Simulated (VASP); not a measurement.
# Gap, carriers and strain in TlBr, part 4 of 7

Aim: the gap of TlBr, the masses at its band edges and their response to strain. The start is a cell from a database of measured crystal structures.

VASP 6.6.1, plane waves and PAW; the level of theory is named at each step.

So far, least gap on mesh and path (eV): step 3 (bands on a dense mesh, PBE) 1.86; step 5 (bands with spin-orbit coupling, PBE, spin-orbit coupling) 1.35.

## (7) Dielectric tensor, Born charges and zone-centre modes (continued)

Level of this step: PBE; plane waves and PAW (Tl_d, Br) (VASP).

Transverse limit, no LO-TO splitting. The modes at Γ (shares of kinetic energy by element, %):

```csv
mode,frequency (cm⁻¹),symmetry,IR,Tl %,Br %
1,-0.7,acoustic,2.4e-5,70,30
2,-0.7,acoustic,2.4e-5,70,30
3,-0.7,acoustic,2.4e-5,70,30
4,36.8,T1u,0.077,30,70
5,36.8,T1u,0.077,30,70
6,36.8,T1u,0.077,30,70
```

Displacements in mode 6 (36.8 cm⁻¹), the largest set to 1:
```
Tl1  0.00  0.00 -0.41
Br2  0.00  0.00  1.00
```

## (8) Bands on the mesh of the strain series

The unstrained gap is taken on the mesh of the strained cells, so that mesh errors cancel.

File INCAR:

```
SYSTEM = TlBr
PREC = Accurate
ENCUT = 400
EDIFF = 1E-06
NELM = 100
ISMEAR = 0
SIGMA = 0.02
LREAL = .FALSE.
ALGO = Normal
GGA = PE
NBANDS = 22
LORBIT = 11
LWAVE = .FALSE.
LCHARG = .FALSE.
KPAR = 4
ISIF = 2
```

File POSCAR:

```
TlBr
1.0
    3.9800000000      0.0000000000      0.0000000000
    0.0000000000      3.9800000000      0.0000000000
    0.0000000000      0.0000000000      3.9800000000
Tl Br
1 1
Direct
    0.0000000000      0.0000000000      0.0000000000
    0.5000000000      0.5000000000      0.5000000000
```

File KPOINTS:

```
Automatic mesh
0
Gamma
8 8 8
0 0 0
```

File KPOINTS_OPT:

```
Line mode
16
Line-mode
Reciprocal
  0.00000000   0.00000000   0.00000000 GAMMA
  0.00000000   0.50000000   0.00000000 X

  0.00000000   0.50000000   0.00000000 X
  0.50000000   0.50000000   0.00000000 M

  0.50000000   0.50000000   0.00000000 M
  0.00000000   0.00000000   0.00000000 GAMMA

  0.00000000   0.00000000   0.00000000 GAMMA
  0.50000000   0.50000000   0.50000000 R

  0.50000000   0.50000000   0.50000000 R
  0.00000000   0.50000000   0.00000000 X

  0.50000000   0.50000000   0.00000000 M
  0.50000000   0.50000000   0.50000000 R
```

Potentials, in the order of the species: Tl_d and Br (PBE family, release 64).

On the command line:

```sh
mpirun -np 4 vasp_std
```

The program printed:

```text
[... set-up lines as in an earlier step ...]
 entering main loop
       N       E                     dE             d eps       ncg     rms          rms(c)
DAV:   1     0.880186642012E+02    0.88019E+02   -0.81625E+03  1604   0.640E+02
DAV:   2    -0.233788436954E+01   -0.90357E+02   -0.86429E+02  1868   0.173E+02
DAV:   3    -0.577774637309E+01   -0.34399E+01   -0.34241E+01  1898   0.285E+01
DAV:   4    -0.579878713669E+01   -0.21041E-01   -0.21039E-01  1710   0.270E+00
DAV:   5    -0.579903145929E+01   -0.24432E-03   -0.24432E-03  1900   0.290E-01    0.279E+00
DAV:   6    -0.555694786876E+01    0.24208E+00   -0.28328E-01  1684   0.231E+00    0.163E+00
DAV:   7    -0.553224357047E+01    0.24704E-01   -0.10443E-01  1804   0.118E+00    0.860E-01
DAV:   8    -0.553291943168E+01   -0.67586E-03   -0.16215E-02  1732   0.627E-01    0.194E-01
DAV:   9    -0.553243010155E+01    0.48933E-03   -0.15936E-03  1782   0.175E-01    0.682E-02
DAV:  10    -0.553254513620E+01   -0.11503E-03   -0.24350E-04  1750   0.605E-02    0.189E-02
DAV:  11    -0.553254924891E+01   -0.41127E-05   -0.14472E-05  1840   0.208E-02    0.622E-03
DAV:  12    -0.553254955887E+01   -0.30996E-06   -0.16116E-06  1686   0.492E-03
   1 F= -.55325496E+01 E0= -.55325496E+01  d E =-.633152E-35
 Start KPOINTS_OPT (optional k-point list driver)
k-point batch [1-35\96]
       N       E                     dE             ncg
DAV:   1    -0.122795649783E+03   -0.12765E+05     1652
DAV:   2    -0.325942585885E+04   -0.31366E+04     1846
DAV:   3    -0.337281502202E+04   -0.11339E+03     1846
DAV:   4    -0.337347897900E+04   -0.66396E+00     1796
DAV:   5    -0.337348726860E+04   -0.82896E-02     1900
DAV:   6    -0.337348744212E+04   -0.17352E-03     1808
DAV:   7    -0.337348744630E+04   -0.41774E-05     1826
DAV:   8    -0.337348744647E+04   -0.17256E-06     1276
[...]
k-point batch [71-96\96]
       N       E                     dE             ncg
DAV:   1     0.582253044393E+04   -0.14825E+05     1216
DAV:   2     0.355616532401E+04   -0.22664E+04     1402
DAV:   3     0.348176751583E+04   -0.74398E+02     1434
DAV:   4     0.348134038901E+04   -0.42713E+00     1266
DAV:   5     0.348133472088E+04   -0.56681E-02     1370
DAV:   6     0.348133460100E+04   -0.11988E-03     1338
DAV:   7     0.348133459813E+04   -0.28763E-05     1264
DAV:   8     0.348133459799E+04   -0.13323E-06      924
```

Wall time 33 s (4 MPI ranks of AMD EPYC 7R43, shared host); peak memory 0.62 GiB.

OUTCAR, selected parts (step 8):

```text
   k-points           NKPTS =     35   k-points in BZ     NKDIM =     35   number of bands    NBANDS=     22

   NELECT =      20.0000    total number of electrons

 E-fermi :   2.5512

 k-point     2 :       0.1250    0.0000    0.0000
  band No.  band energies     occupation
    ...
      6      -7.5440      2.00000
      7      -2.4013      2.00000
      8       1.1462      2.00000
      9       1.1462      2.00000
     10       1.1655      2.00000
     11       8.1473      0.00000
     12       9.3933      0.00000
     13       9.3933      0.00000
     14       9.4944      0.00000
     15      10.4814      0.00000
    ...

  Total        0.4523593      0.4523593      0.4523593      0.0000000      0.0000000      0.0000000
  in kB       11.4959507     11.4959507     11.4959507      0.0000000      0.0000000      0.0000000
  external PRESSURE =      11.4959507 kB  Pullay stress =       0.0000000 kB

  FREE ENERGIE OF THE ION-ELECTRON SYSTEM (eV)
  ---------------------------------------------------
  free  energy   TOTEN  =        -5.5325495589 eV

  energy  without entropy=       -5.5325495589  energy(sigma->0) =       -5.53254956

[... 10 parts as in an earlier step ...]

[... 7 further parts left out ...]
```

Numbers from this step:

```yaml
scf_cycles: 12
bands: 22
irreducible_k_points: 35
free_energy_toten: -5.533 eV
fermi_energy: 2.551 eV
pressure: 1.150 GPa
least_gap_on_mesh_and_path: 1.861 eV
least_direct_gap_on_mesh_and_path: 1.861 eV
```

The electronic bands at the labelled points (eV, zero at the valence-band top; v1 is the highest filled band, c1 the lowest empty one):

```csv
point,v4,v3,v2,v1,c1,c2,c3,c4
Γ,-4.65,-1.30,-1.30,-1.30,7.02,7.02,7.23,7.23
0.47 of the way,-5.06,-1.09,-1.09,-0.97,4.30,6.57,6.57,7.34
X,-5.54,-0.80,-0.80,0.00,1.86,5.77,5.77,8.01
0.47 of the way,-5.07,-1.99,-0.99,-0.77,3.26,5.16,6.32,8.66
M,-3.75,-2.93,-2.93,-0.72,4.87,4.87,7.39,7.70
0.53 of the way,-5.00,-2.10,-0.95,-0.34,3.75,5.52,6.51,8.51
Γ,-4.65,-1.30,-1.30,-1.30,7.02,7.02,7.23,7.23
0.53 of the way,-4.63,-1.88,-1.88,-0.73,4.22,4.22,5.00,10.18
R,-2.75,-1.92,-1.92,-1.92,2.15,2.15,2.15,12.82
0.47 of the way,-4.33,-2.11,-1.50,-1.49,3.32,3.62,5.55,9.80
X,-5.54,-0.80,-0.80,0.00,1.86,5.77,5.77,8.01
jump to M,-3.75,-2.93,-2.93,-0.72,4.87,4.87,7.39,7.70
0.47 of the way,-3.39,-2.55,-2.55,-1.32,3.56,3.56,4.36,9.47
R,-2.75,-1.92,-1.92,-1.92,2.15,2.15,2.15,12.82
```

Of the projections kept (Tl, Br), the largest for each band there; the rest of the weight can lie on other orbitals:

```csv
point,v4,v3,v2,v1,c1,c2,c3,c4
Γ,Tl 0.88,Br 0.96,Br 0.96,Br 0.96,Br 0.55,Br 0.55,Tl 0.78,Tl 0.78
X,Tl 0.78,Br 0.98,Br 0.98,Br 0.63,Tl 0.78,Tl 0.90,Tl 0.90,Br 1.00
M,Tl 0.99,Br 0.89,Br 0.89,Br 1.00,Tl 0.55,Tl 0.55,Tl 1.00,Br 0.65
Γ,Tl 0.88,Br 0.96,Br 0.96,Br 0.96,Br 0.55,Br 0.55,Tl 0.78,Tl 0.78
R,Tl 1.00,Br 0.95,Br 0.95,Br 0.95,Tl 0.92,Tl 0.92,Tl 0.92,Br 0.72
X,Tl 0.78,Br 0.98,Br 0.98,Br 0.63,Tl 0.78,Tl 0.90,Tl 0.90,Br 1.00
```

The electronic bands as a text plot (rows in eV, shown from -5.5 to 7.2 only):

```
    7.0 |+++         ++  ++    +++++                      +
    6.4 |   ++     ++      ++++ +   +                +++
    5.9 | +   +++++           +++   ++              +   ++ +
    5.4 |  +      ++       +++ +     +++               ++
    4.8 |           +++++++   +       +++++        +  +   + +
    4.3 |   +        ++  +               + +      +        +
    3.8 |           +     ++++                      ++      ++
    3.2 |    +     +                      + +    +++ +       ++
    2.7 |     +   +                        +++  +++   ++      ++
    2.2 |      + +                           +++++      +      ++
    1.6 |       +                                        +
    1.1 |
    0.6 |
    0.0 |      ***                                      **
   -0.5 |    **   ** *****  ***     ******            **
   -1.0 | ***********     ******** *                 ********
   -1.5 |*        **      *   *********** **      *** *      **
   -2.1 |           **      **           *************        ***
   -2.6 |            *******                  **           ***  *
   -3.1 |              **                   **  **        *  ***
   -3.7 |              **                  *      *       ***
   -4.2 |             *  *                *        *
   -4.7 |***        **    ****************          **
   -5.3 |   ********                                  ****
         Γ      X      M          Γ            R        X|M     R
```

On this path the gap is direct, 1.86 eV, with the valence top at X and the conduction bottom at X.

## (9) Strained cell, atoms relaxed, strain hydrostatic -0.5 %

Strain can move atoms inside the cell where symmetry leaves them free, so a relaxation comes before the gap is read.

Changes to INCAR since step 8:

```diff
@@ -10,3 +10,3 @@
 GGA = PE
-NBANDS = 22
+NBANDS = 16
 LORBIT = 11
@@ -15,2 +15,5 @@
 KPAR = 4
+IBRION = 2
+NSW = 30
 ISIF = 2
+EDIFFG = -0.003
```

File POSCAR:

```
TlBr
1.0
    3.9601000000      0.0000000000      0.0000000000
    0.0000000000      3.9601000000      0.0000000000
    0.0000000000      0.0000000000      3.9601000000
Tl Br
1 1
Direct
    0.0000000000      0.0000000000      0.0000000000
    0.5000000000      0.5000000000      0.5000000000
```

KPOINTS is that of step 8.

On the command line:

```sh
mpirun -np 4 vasp_std
```

The program printed:

```text
[... set-up lines as in an earlier step ...]
 entering main loop
       N       E                     dE             d eps       ncg     rms          rms(c)
DAV:   1     0.817102821571E+02    0.81710E+02   -0.85946E+03  1160   0.878E+02
DAV:   2    -0.301665073104E+01   -0.84727E+02   -0.82514E+02  1432   0.203E+02
DAV:   3    -0.576802622203E+01   -0.27514E+01   -0.27481E+01  1312   0.330E+01
DAV:   4    -0.578090368448E+01   -0.12877E-01   -0.12877E-01  1464   0.280E+00
DAV:   5    -0.578104120518E+01   -0.13752E-03   -0.13752E-03  1344   0.271E-01    0.287E+00
DAV:   6    -0.554749116473E+01    0.23355E+00   -0.37343E-01  1200   0.315E+00    0.168E+00
DAV:   7    -0.552359849049E+01    0.23893E-01   -0.11928E-01  1232   0.157E+00    0.883E-01
DAV:   8    -0.552430970764E+01   -0.71122E-03   -0.15875E-02  1304   0.844E-01    0.167E-01
DAV:   9    -0.552404536906E+01    0.26434E-03   -0.12004E-03  1304   0.198E-01    0.703E-02
DAV:  10    -0.552416398143E+01   -0.11861E-03   -0.26128E-04  1264   0.869E-02    0.195E-02
DAV:  11    -0.552416427620E+01   -0.29477E-06   -0.28321E-05  1336   0.370E-02    0.659E-03
DAV:  12    -0.552416456977E+01   -0.29357E-06   -0.31294E-06  1248   0.889E-03
   1 F= -.55241646E+01 E0= -.55241646E+01  d E =-.552416E+01
 curvature:   0.00 expect dE= 0.000E+00 dE for cont linesearch  0.000E+00
 trial: gam= 0.00000 g(F)=  0.000E+00 g(S)=  0.000E+00 ort = 0.000E+00 (trialstep = 0.100E+01)
 search vector abs. value=  0.100E-09
 reached required accuracy - stopping structural energy minimisation
```

Run time: 9.4 s. Hardware: 4 MPI ranks; peak memory 0.54 GiB; 35 s of CPU time.

From OUTCAR (step 9):

```text
   ENCUT  =  400.0 eV  29.40 Ry    5.42 a.u.   6.46  6.46  6.46*2*pi/ulx,y,z

   NELECT =      20.0000    total number of electrons

 E-fermi :   2.6991

 k-point     1 :       0.0000    0.0000    0.0000
  band No.  band energies     occupation
    ...
      6      -7.4048      2.00000
      7      -2.1396      2.00000
      8       1.1767      2.00000
      9       1.1767      2.00000
     10       1.1767      2.00000
     11       9.5183      0.00000
     12       9.5183      0.00000
     13       9.8273      0.00000
     14       9.8273      0.00000
     15       9.8273      0.00000
    ...

  Total        0.6011406      0.6011406      0.6011406     -0.0000000     -0.0000000      0.0000000
  in kB       15.5084430     15.5084430     15.5084430     -0.0000000     -0.0000000      0.0000000
  external PRESSURE =      15.5084430 kB  Pullay stress =       0.0000000 kB

 POSITION                                       TOTAL-FORCE (eV/Angst)
 -----------------------------------------------------------------------------------
      0.00000      0.00000      0.00000         0.000000      0.000000      0.000000
      1.98005      1.98005      1.98005         0.000000      0.000000      0.000000
 -----------------------------------------------------------------------------------
    total drift:                                0.000000      0.000000      0.000000

  FREE ENERGIE OF THE ION-ELECTRON SYSTEM (eV)
  ---------------------------------------------------
  free  energy   TOTEN  =        -5.5241645698 eV

  energy  without entropy=       -5.5241645698  energy(sigma->0) =       -5.52416457

[... 5 parts as in an earlier step ...]

[... 12 further parts left out ...]
```

CONTCAR:

```
TlBr
   1.00000000000000
     3.9601000000000002    0.0000000000000000    0.0000000000000000
     0.0000000000000000    3.9601000000000002    0.0000000000000000
     0.0000000000000000    0.0000000000000000    3.9601000000000002
  Tl              Br
     1     1
Direct
     0.0000000000000000    0.0000000000000000    0.0000000000000000
     0.5000000000000000    0.5000000000000000    0.5000000000000000
```

The forces vanish from the start, and no atom moves.

Numbers from this step:

| Property | Result |
| --- | --- |
| bands | 16 |
| free energy (TOTEN) | -5.524 eV |
| Fermi energy | 2.699 eV |
| pressure | 1.551 GPa |
| gap on the k-mesh | 1.820 eV |
| least direct gap on the k-mesh | 1.820 eV |

## (10) Bands of the strained cell, strain hydrostatic -0.5 %

The gap is read at the strained, relaxed geometry.

Changes to INCAR since step 9:

```diff
@@ -10,3 +10,3 @@
 GGA = PE
-NBANDS = 16
+NBANDS = 22
 LORBIT = 11
@@ -15,5 +15,2 @@
 KPAR = 4
-IBRION = 2
-NSW = 30
 ISIF = 2
-EDIFFG = -0.003
```

POSCAR is that of step 9.

KPOINTS is that of step 9.

KPOINTS_OPT is that of step 8.

On the command line:

```sh
mpirun -np 4 vasp_std
```

The program printed:

```text
[... set-up lines as in an earlier step ...]
 entering main loop
       N       E                     dE             d eps       ncg     rms          rms(c)
DAV:   1     0.864879291302E+02    0.86488E+02   -0.83215E+03  1620   0.639E+02
DAV:   2    -0.254754973002E+01   -0.89035E+02   -0.85637E+02  1872   0.174E+02
DAV:   3    -0.576226725015E+01   -0.32147E+01   -0.32003E+01  1914   0.278E+01
DAV:   4    -0.578082129276E+01   -0.18554E-01   -0.18553E-01  1682   0.257E+00
DAV:   5    -0.578103952849E+01   -0.21824E-03   -0.21823E-03  1920   0.273E-01    0.287E+00
DAV:   6    -0.554739481928E+01    0.23364E+00   -0.27403E-01  1648   0.229E+00    0.169E+00
DAV:   7    -0.552383590753E+01    0.23559E-01   -0.10116E-01  1798   0.117E+00    0.872E-01
DAV:   8    -0.552450088844E+01   -0.66498E-03   -0.15368E-02  1732   0.616E-01    0.189E-01
DAV:   9    -0.552405318095E+01    0.44771E-03   -0.14827E-03  1746   0.173E-01    0.641E-02
DAV:  10    -0.552415978541E+01   -0.10660E-03   -0.22289E-04  1768   0.585E-02    0.169E-02
DAV:  11    -0.552416439518E+01   -0.46098E-05   -0.14513E-05  1852   0.210E-02    0.597E-03
DAV:  12    -0.552416459723E+01   -0.20204E-06   -0.18514E-06  1670   0.524E-03
   1 F= -.55241646E+01 E0= -.55241646E+01  d E =-.632269E-34
 Start KPOINTS_OPT (optional k-point list driver)
k-point batch [1-35\96]
       N       E                     dE             ncg
DAV:   1    -0.312034149707E+02   -0.13087E+05     1652
DAV:   2    -0.317755515281E+04   -0.31464E+04     1820
DAV:   3    -0.328983522441E+04   -0.11228E+03     1860
DAV:   4    -0.329048923451E+04   -0.65401E+00     1712
DAV:   5    -0.329049695627E+04   -0.77218E-02     2012
DAV:   6    -0.329049710725E+04   -0.15098E-03     1716
DAV:   7    -0.329049711100E+04   -0.37431E-05     1888
DAV:   8    -0.329049711114E+04   -0.14157E-06     1204
[...]
k-point batch [71-96\96]
       N       E                     dE             ncg
DAV:   1     0.625445002585E+04   -0.15141E+05     1200
DAV:   2     0.396175588614E+04   -0.22927E+04     1364
DAV:   3     0.388841542509E+04   -0.73340E+02     1438
DAV:   4     0.388800528618E+04   -0.41014E+00     1262
DAV:   5     0.388799995621E+04   -0.53300E-02     1378
DAV:   6     0.388799984721E+04   -0.10900E-03     1316
DAV:   7     0.388799984461E+04   -0.25996E-05     1234
DAV:   8     0.388799984447E+04   -0.14364E-06      956
```

The job ended after 30 s (4 MPI ranks; peak memory 0.6 GiB; 1.9 min of CPU time).

Parts of OUTCAR (step 10):

```text
   NELECT =      20.0000    total number of electrons

 E-fermi :   2.7137

 k-point     2 :       0.1250    0.0000    0.0000
  band No.  band energies     occupation
    ...
      6      -7.4039      2.00000
      7      -2.2848      2.00000
      8       1.2453      2.00000
      9       1.2453      2.00000
     10       1.2700      2.00000
     11       8.3272      0.00000
     12       9.5988      0.00000
     13       9.5988      0.00000
     14       9.6145      0.00000
     15      10.6368      0.00000
    ...

  Total        0.6017234      0.6017234      0.6017234     -0.0000000     -0.0000000      0.0000000
  in kB       15.5234779     15.5234779     15.5234779     -0.0000000     -0.0000000      0.0000000
  external PRESSURE =      15.5234779 kB  Pullay stress =       0.0000000 kB

 POSITION                                       TOTAL-FORCE (eV/Angst)
 -----------------------------------------------------------------------------------
      0.00000      0.00000      0.00000         0.000000      0.000000      0.000000
      1.98005      1.98005      1.98005         0.000000      0.000000      0.000000
 -----------------------------------------------------------------------------------
    total drift:                               -0.000000      0.000000      0.000000

  FREE ENERGIE OF THE ION-ELECTRON SYSTEM (eV)
  ---------------------------------------------------
  free  energy   TOTEN  =        -5.5241645972 eV

  energy  without entropy=       -5.5241645972  energy(sigma->0) =       -5.52416460

[... 11 parts as in an earlier step ...]

[... 6 further parts left out ...]
```

This step gave:

- bands: 22
- Fermi energy: 2.714 eV
- pressure: 1.552 GPa
- least gap on mesh and path: 1.820 eV
- least direct gap on mesh and path: 1.820 eV

Electronic bands along the path, in eV, zero at the valence-band top; v1 is the highest filled band, c1 the lowest empty one:

```csv
point,v4,v3,v2,v1,c1,c2,c3,c4
Γ,-4.69,-1.37,-1.37,-1.37,6.97,6.97,7.28,7.28
0.47 of the way,-5.12,-1.15,-1.15,-1.02,4.31,6.59,6.59,7.30
X,-5.63,-0.85,-0.85,0.00,1.82,5.76,5.76,7.95
0.53 of the way,-5.01,-2.29,-1.29,-0.81,3.53,5.08,6.48,8.64
M,-3.78,-3.04,-3.04,-0.77,4.89,4.89,7.43,7.69
0.47 of the way,-5.04,-2.36,-0.94,-0.46,3.53,5.39,6.51,8.71
Γ,-4.69,-1.37,-1.37,-1.37,6.97,6.97,7.28,7.28
0.47 of the way,-4.87,-1.89,-1.89,-0.46,4.67,4.67,4.83,9.77
R,-2.75,-2.00,-2.00,-2.00,2.08,2.08,2.08,12.91
0.47 of the way,-4.40,-2.19,-1.56,-1.54,3.28,3.60,5.57,9.82
X,-5.63,-0.85,-0.85,0.00,1.82,5.76,5.76,7.95
jump to M,-3.78,-3.04,-3.04,-0.77,4.89,4.89,7.43,7.69
0.53 of the way,-3.31,-2.54,-2.54,-1.51,3.25,3.25,3.88,9.97
R,-2.75,-2.00,-2.00,-2.00,2.08,2.08,2.08,12.91
```

Of the projections kept (Tl, Br), the largest for each band there; the rest of the weight can lie on other orbitals:

```csv
point,v4,v3,v2,v1,c1,c2,c3,c4
Γ,Tl 0.88,Br 0.96,Br 0.96,Br 0.96,Br 0.55,Br 0.55,Tl 0.78,Tl 0.78
X,Tl 0.77,Br 0.98,Br 0.98,Br 0.63,Tl 0.77,Tl 0.90,Tl 0.90,Br 1.00
M,Tl 0.99,Br 0.89,Br 0.89,Br 1.00,Tl 0.55,Tl 0.55,Tl 1.00,Br 0.66
Γ,Tl 0.88,Br 0.96,Br 0.96,Br 0.96,Br 0.55,Br 0.55,Tl 0.78,Tl 0.78
R,Tl 1.00,Br 0.94,Br 0.94,Br 0.94,Tl 0.91,Tl 0.91,Tl 0.91,Br 0.72
X,Tl 0.77,Br 0.98,Br 0.98,Br 0.63,Tl 0.77,Tl 0.90,Tl 0.90,Br 1.00
```

The electronic bands as a text plot (rows in eV, shown from -5.6 to 7.3 only):

```
    7.0 |+++         ++  ++    +++++                      +
    6.5 |   ++      +      ++++ +   +                +++
    5.9 | +   ++++++          +++   ++              +   ++ +
    5.4 |  +      ++       +++ +     ++                 +
    4.9 |           +++++++   +       +++++        +  ++  + +
    4.3 |   +        ++  +               + +      +        +
    3.8 |           +     ++++                      ++      ++
    3.2 |    +                            + +    +++ +       ++
    2.7 |     +    +                       +++  ++++  ++      ++
    2.2 |      + ++                          +++++      +      ++
    1.6 |       +                                        +
    1.1 |
    0.6 |
    0.0 |      ***                                      **
   -0.5 |    **   **  ****  ***     ******            **
   -1.1 | ************    *******  *                *********
   -1.6 |**       **      *   **********  **      *** **     **
   -2.1 |           **      **          **************        ***
   -2.7 |            *******                  ***          *** **
   -3.2 |              ***                  **   *        *  **
   -3.7 |              **                  *      *       ***
   -4.3 |             *  *                *        *
   -4.8 |***        **    ****************          **
   -5.4 |   ********                                  ****
         Γ      X      M          Γ            R        X|M     R
```

On this path the gap is direct, 1.82 eV, with the valence top at X and the conduction bottom at X.

(Continued in part 5 of 7.)

[Lines on the potential files, build, host, timing and source positions are cut from VASP's logs without a mark.]

[Logs are printed without paths, hosts, clocks, repeated set-up lines and the standing remarks that a program may print on its own settings, such as how far it seeks lower states.]

[Hosts, paths, dates, database ids (printed as entryN), source tags and the programs' standing remarks are cut or masked in the printed files.]

[In band tables of VASP the shares of atoms and orbitals are scaled to a sum of 1 inside the atoms' spheres.]
